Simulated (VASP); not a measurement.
# NbRu3 in VASP: work function with PBE

Aim: the work function of NbRu3 with PBE.

Program: VASP 6.6.1. These are calculated values, not measurements. Logs are shortened: lines on timing, memory, paths and dates and some standing lists are left out, and cuts for length are marked.

### 1 The cell of the first run

The cell holds a slab with vacuum, 12 atoms: a = 3.880 Å, b = 3.880 Å, c = 24.700 Å, α = 90.00°, β = 90.00°, γ = 90.00°.

### 2 Work function, PBE (the (1 0 0) slab of NbRu3, cut from the database cell, not relaxed)

INCAR reads:

```
PREC = Accurate
ENCUT = 520
EDIFF = 1E-6
ISMEAR = 0
SIGMA = 0.05
LREAL = F
LASPH = T
NELM = 80
ALGO = Normal
ISIF = 2
LWAVE = F
LCHARG = T
LDIPOL = T
IDIPOL = 3
DIPOL = 0.5 0.5 0.500
GGA = PE
LELF = T
LVHAR = T
LVACPOTAV = T
```

KPOINTS reads:

```
Automatic mesh
0
Gamma
  7 7 1
```

POSCAR reads:

```
NbRu3
1.0
    3.8800000000      0.0000000000      0.0000000000
    0.0000000000      3.8800000000      0.0000000000
    0.0000000000      0.0000000000     24.7000000000
Ru Nb
9 3
Direct
    0.0000000000      0.5000000000      0.3036437247
    0.5000000000      0.0000000000      0.3036437247
    0.5000000000      0.5000000000      0.3821862348
    0.0000000000      0.5000000000      0.4607287449
    0.5000000000      0.0000000000      0.4607287449
    0.5000000000      0.5000000000      0.5392712551
    0.0000000000      0.5000000000      0.6178137652
    0.5000000000      0.0000000000      0.6178137652
    0.5000000000      0.5000000000      0.6963562753
    0.0000000000      0.0000000000      0.3821862348
    0.0000000000      0.0000000000      0.5392712551
    0.0000000000      0.0000000000      0.6963562753
```

Potentials or basis: VASP PAW PBE potentials, release 64 (Ru_pv, Nb_sv).

Started as:

```sh
cat potpaw_PBE.64/Ru_pv/POTCAR potpaw_PBE.64/Nb_sv/POTCAR > POTCAR
mpirun -np 1 vasp_std > vasp.out
```

OUTCAR:

```text
PREC = Accurate
   ENCUT = 520
   EDIFF = 1E-6
   ISMEAR = 0
   LREAL = F
   LASPH = T
   NELM = 80
   ISIF = 2
   GGA = PE

 ion  position               nearest neighbor table
   1  0.000  0.500  0.304-   3 2.74  10 2.74  10 2.74   3 2.74   2 2.74   2 2.74   2 2.74   2 2.74

   2  0.500  0.000  0.304-   3 2.74  10 2.74   3 2.74  10 2.74   1 2.74   1 2.74   1 2.74   1 2.74

   3  0.500  0.500  0.382-   1 2.74   2 2.74   4 2.74   5 2.74   2 2.74   5 2.74   1 2.74   4 2.74
                            10 2.74  10 2.74  10 2.74  10 2.74
   4  0.000  0.500  0.461-   3 2.74  10 2.74  10 2.74   3 2.74   5 2.74   5 2.74   5 2.74   5 2.74
                             6 2.74  11 2.74   6 2.74  11 2.74
   5  0.500  0.000  0.461-   3 2.74  10 2.74   3 2.74  10 2.74   4 2.74   4 2.74   4 2.74   4 2.74
                             6 2.74  11 2.74  11 2.74   6 2.74
   6  0.500  0.500  0.539-   7 2.74   8 2.74   8 2.74   7 2.74  11 2.74  11 2.74  11 2.74  11 2.74
                             4 2.74   5 2.74   5 2.74   4 2.74
   7  0.000  0.500  0.618-   6 2.74   9 2.74  11 2.74  12 2.74  11 2.74  12 2.74   6 2.74   9 2.74
                             8 2.74   8 2.74   8 2.74   8 2.74
   8  0.500  0.000  0.618-   6 2.74   9 2.74  11 2.74  12 2.74   6 2.74   9 2.74  11 2.74  12 2.74
                             7 2.74   7 2.74   7 2.74   7 2.74
   9  0.500  0.500  0.696-   7 2.74   8 2.74   8 2.74   7 2.74  12 2.74  12 2.74  12 2.74  12 2.74

  10  0.000  0.000  0.382-   1 2.74   2 2.74   4 2.74   5 2.74   1 2.74   4 2.74   2 2.74   5 2.74
                             3 2.74   3 2.74   3 2.74   3 2.74
  11  0.000  0.000  0.539-   7 2.74   8 2.74   7 2.74   8 2.74   6 2.74   6 2.74   6 2.74   6 2.74
                             5 2.74   4 2.74   5 2.74   4 2.74
  12  0.000  0.000  0.696-   7 2.74   8 2.74   7 2.74   8 2.74   9 2.74   9 2.74   9 2.74   9 2.74

  LATTYP: Found a simple tetragonal cell.
 ALAT       =     3.8800000000
 C/A-ratio  =     6.3659793814

  Lattice vectors:

 A1 = (   3.8800000000,   0.0000000000,   0.0000000000)
 A2 = (   0.0000000000,   3.8800000000,   0.0000000000)
 A3 = (   0.0000000000,   0.0000000000,  24.7000000000)

Analysis of symmetry for initial positions (statically):
=====================================================================
 Subroutine PRICEL returns:
 Original cell was already a primitive cell.

 Routine SETGRP: Setting up the symmetry group for a
 simple tetragonal supercell.

 Subroutine GETGRP returns: Found  8 space group operations
 (whereof  8 operations were pure point group operations)
 out of a pool of 16 trial point group operations.

The static configuration has the point symmetry C_4v.

Analysis of symmetry for dynamics (positions and initial velocities):
=====================================================================
 Subroutine PRICEL returns:
 Original cell was already a primitive cell.

 Routine SETGRP: Setting up the symmetry group for a
 simple tetragonal supercell.

 Subroutine GETGRP returns: Found  8 space group operations
 (whereof  8 operations were pure point group operations)
 out of a pool of 16 trial point group operations.

The dynamic configuration has the point symmetry C_4v.

 Subroutine INISYM returns: Found  8 space group operations
 (whereof  8 operations are pure point group operations),
 and found     1 'primitive' translations

----------------------------------------------------------------------------------------

                                     Primitive cell

  volume of cell :     371.8437

  direct lattice vectors                    reciprocal lattice vectors
     3.880000000  0.000000000  0.000000000     0.257731959  0.000000000  0.000000000
     0.000000000  3.880000000  0.000000000     0.000000000  0.257731959  0.000000000
     0.000000000  0.000000000 24.700000000     0.000000000  0.000000000  0.040485830

  length of vectors
     3.880000000  3.880000000 24.700000000     0.257731959  0.257731959  0.040485830

  position of ions in fractional coordinates (direct lattice)
     0.000000000  0.500000000  0.303643725
     0.500000000  0.000000000  0.303643725
     0.500000000  0.500000000  0.382186235
     0.000000000  0.500000000  0.460728745
     0.500000000  0.000000000  0.460728745
     0.500000000  0.500000000  0.539271255
     0.000000000  0.500000000  0.617813765
     0.500000000  0.000000000  0.617813765
[... 40 lines left out ...]

 Subroutine IBZKPT returns following result:
 ===========================================

 Found     10 irreducible k-points:

 Following reciprocal coordinates:
            Coordinates               Weight
  0.000000  0.000000  0.000000      1.000000
  0.142857  0.000000  0.000000      4.000000
  0.285714  0.000000  0.000000      4.000000
  0.428571  0.000000  0.000000      4.000000
  0.142857  0.142857  0.000000      4.000000
  0.285714  0.142857  0.000000      8.000000
  0.428571  0.142857  0.000000      8.000000
  0.285714  0.285714  0.000000      4.000000
  0.428571  0.285714  0.000000      8.000000
  0.428571  0.428571  0.000000      4.000000
   k-points           NKPTS =     10   k-points in BZ     NKDIM =     10   number of bands    NBANDS=     99
   number of dos      NEDOS =    301   number of ions     NIONS =     12
   total plane-waves  NPLWV = 172800
   dimension x,y,z NGX =    30 NGY =   30 NGZ =  192
   dimension x,y,z NGXF=    60 NGYF=   60 NGZF=  384
   ions per type =               9   3
   NGX,Y,Z   is equivalent  to a cutoff of  12.85, 12.85, 12.92 a.u.
   NGXF,Y,Z  is equivalent  to a cutoff of  25.71, 25.71, 25.85 a.u.
 SYSTEM =  unknown system
   PREC   = accura    normal or accurate (medium, high low for compatibility)
   ISTART =      0    job   : 0-new  1-cont  2-samecut
   ICHARG =      2    charge: 1-file 2-atom 10-const
   ISPIN  =      1    spin polarized calculation?
   LNONCOLLINEAR =      F non collinear calculations
   LSORBIT =      F    spin-orbit coupling
   LASPH  =      T    aspherical Exc in radial PAW
   ENCUT  =  520.0 eV  38.22 Ry    6.18 a.u.   7.21  7.21 45.93*2*pi/ulx,y,z
   NELM   =     80;   NELMIN=  2; NELMDL= -5     # of ELM steps
   EDIFF  = 0.1E-05   stopping-criterion for ELM
   LREAL  =      F    real-space projection
   EDIFFG = 0.1E-04   stopping-criterion for IOM
   NSW    =      0    number of steps for IOM
   IBRION =     -1    ionic relax: 0-MD 1-quasi-New 2-CG
   NFREE  =      0    steps in history (QN), initial steepest desc. (CG)
   ISIF   =      2    stress and relaxation
   ISYM   =      2    0-nonsym 1-usesym 2-fastsym
   POTIM  = 0.5000    time-step for ionic-motion
   TEBEG  =    0.0;   TEEND  =   0.0 temperature during run
   PSTRESS=    0.0 pullay stress
   NELECT =     165.0000    total number of electrons
   NUPDOWN=      -1.0000    fix difference up-down
   EMIN   =  10.00;   EMAX   =-10.00  energy-range for DOS
   EFERMI =   0.00;   METHOD = LEGACY
   ISMEAR =     0;   SIGMA  =   0.05  broadening in eV -4-tet -1-fermi 0-gaus
   EFERMI_NEDOS =   21; number of points for ismear=-14 and -15
   IALGO  =     38    algorithm
   IMIX   =      4    mixing-type and parameters
     AMIX     =   0.40;   BMIX     =  1.00
     AMIX_MAG =   1.60;   BMIX_MAG =  1.00
  volume/ion in A,a.u.               =      30.99       209.11
  Fermi-wavevector in a.u.,A,eV,Ry     =   1.248675  2.359653 21.214051  1.559189
  Thomas-Fermi vector in A             =   2.382750
   LORBIT       =      0    0 simple, 1 ext, 2 COOP (PROOUT), +10 PAW based schemes
   GGA     = PE    functional components
   LHFCALC =     F    Hartree Fock is set to
   AEXX    =    0.0000 exact exchange contribution
   IVDW    =     0    specifies the selected vdW correction
   LEPSILON=     F    determine dielectric tensor
   LRPA    =     F    only Hartree local field effects (RPA)
 non-spin polarized calculation
 Gauss-broadening in eV      SIGMA  =   0.05
  energy-cutoff  :      520.00
  volume of cell :      371.84
 maximum number of plane-waves:     10024
 NGX is ok and might be reduce to    30
   NGX = 15   NGY = 15   NGZ = 91

 dipolmoment           0.000000      0.000000     -0.000472 electrons x Angstroem

 number of electron     165.0000015 magnetization

 dipolmoment           0.000000      0.000000      0.001197 electrons x Angstroem

 Free energy of the ion-electron system (eV)
  ---------------------------------------------------
  ext. energy  EPLUGINS =         0.00000000
  ---------------------------------------------------
  free energy    TOTEN  =      -110.04386014 eV

  energy without entropy =     -110.01645189  energy(sigma->0) =     -110.03015601

 E-fermi :   3.4040     XC(G=0):  -7.3201

 val. band max:        3.3979091025   @ k =   0.2857   0.0000   0.0000
 cond. band min:       3.4153434380   @ k =   0.1429   0.1429   0.0000
 fundamental gap:      0.0174343355
 Fermi energy:         3.4040321151

 k-point     1 :       0.0000    0.0000    0.0000
  band No.  band energies     occupation
      1     -51.8341      2.00000
      2     -51.4244      2.00000
      3     -51.3880      2.00000
      4     -39.3837      2.00000
      5     -39.3837      2.00000
      6     -39.3648      2.00000
[... 959 lines left out ...]
     93       5.2938      0.00000
     94       5.3243      0.00000
 [bands above 94 left out]

------------------------ aborting loop because EDIFF is reached ----------------------------------------

  FORCE on cell =-STRESS in cart. coord.  units (eV):
  Direction    XX          YY          ZZ          XY          YZ          ZX
  --------------------------------------------------------------------------------------
  -------------------------------------------------------------------------------------
  Total       -7.1578127     -7.1578127     -3.5014645      0.0000000      0.0000000      0.0000000
  in kB      -30.8411460    -30.8411460    -15.0868963      0.0000000      0.0000000      0.0000000
  external PRESSURE =     -25.5897295 kB  Pullay stress =       0.0000000 kB

 VOLUME and BASIS-vectors are now :
 -----------------------------------------------------------------------------
  energy-cutoff  :      520.00
  volume of cell :      371.84
      direct lattice vectors                 reciprocal lattice vectors
     3.880000000  0.000000000  0.000000000     0.257731959  0.000000000  0.000000000
     0.000000000  3.880000000  0.000000000     0.000000000  0.257731959  0.000000000
     0.000000000  0.000000000 24.700000000     0.000000000  0.000000000  0.040485830

 POSITION                                       TOTAL-FORCE (eV/Angst)
 -----------------------------------------------------------------------------------
      0.00000      1.94000      7.50000         0.000000     -0.000000      0.543888
      1.94000      0.00000      7.50000        -0.000000     -0.000000      0.543888
      1.94000      1.94000      9.44000        -0.000000      0.000000     -0.449419
      0.00000      1.94000     11.38000        -0.000000     -0.000000     -0.098113
      1.94000      0.00000     11.38000        -0.000000     -0.000000     -0.098113
      1.94000      1.94000     13.32000        -0.000000      0.000000      0.091198
      0.00000      1.94000     15.26000        -0.000000     -0.000000      0.504544
      1.94000      0.00000     15.26000        -0.000000     -0.000000      0.504544
      1.94000      1.94000     17.20000        -0.000000     -0.000000      0.137235
      0.00000      0.00000      9.44000        -0.000000     -0.000000     -0.601078
      0.00000      0.00000     13.32000         0.000000     -0.000000     -0.056802
      0.00000      0.00000     17.20000         0.000000     -0.000000     -1.021772
 -----------------------------------------------------------------------------------
    total drift:                                0.000000      0.000000      0.000155

  FREE ENERGIE OF THE ION-ELECTRON SYSTEM (eV)
  ---------------------------------------------------
  free  energy   TOTEN  =      -110.0438601371 eV

  energy  without entropy=     -110.0164518909  energy(sigma->0) =     -110.03015601

 vacuum level on the upper side and lower side of the slab         8.067         8.053
```

Wall time 29 min (1 thread of AMD EPYC 7R13 (Zen 3), shared host); peak memory 0.58 GiB.

Results:

```yaml
Free_energy: -110.0439 eV
Largest_force: 1.022 eV/Å
Band_gap_on_the_k_mesh: none (metal or under the smearing width)
Work_function_of_the_upper_face: 4.66 eV
Work_function_of_the_lower_face: 4.65 eV
```

Forces in eV/Å, atoms in the order of the input:
```
Ru   0.000  0.000  0.544
Ru   0.000  0.000  0.544
Ru   0.000  0.000 -0.449
Ru   0.000  0.000 -0.098
Ru   0.000  0.000 -0.098
Ru   0.000  0.000  0.091
Ru   0.000  0.000  0.505
Ru   0.000  0.000  0.505
Ru   0.000  0.000  0.137
Nb   0.000  0.000 -0.601
Nb   0.000  0.000 -0.057
Nb   0.000  0.000 -1.022
```

Levels at points of the mesh, in eV from the Fermi level:
```
           k point  band 80  band 81  band 82  band 83  band 84  band 85
(0.00, 0.00, 0.00)     0.47     0.59     0.84     1.08     1.33     1.42
```
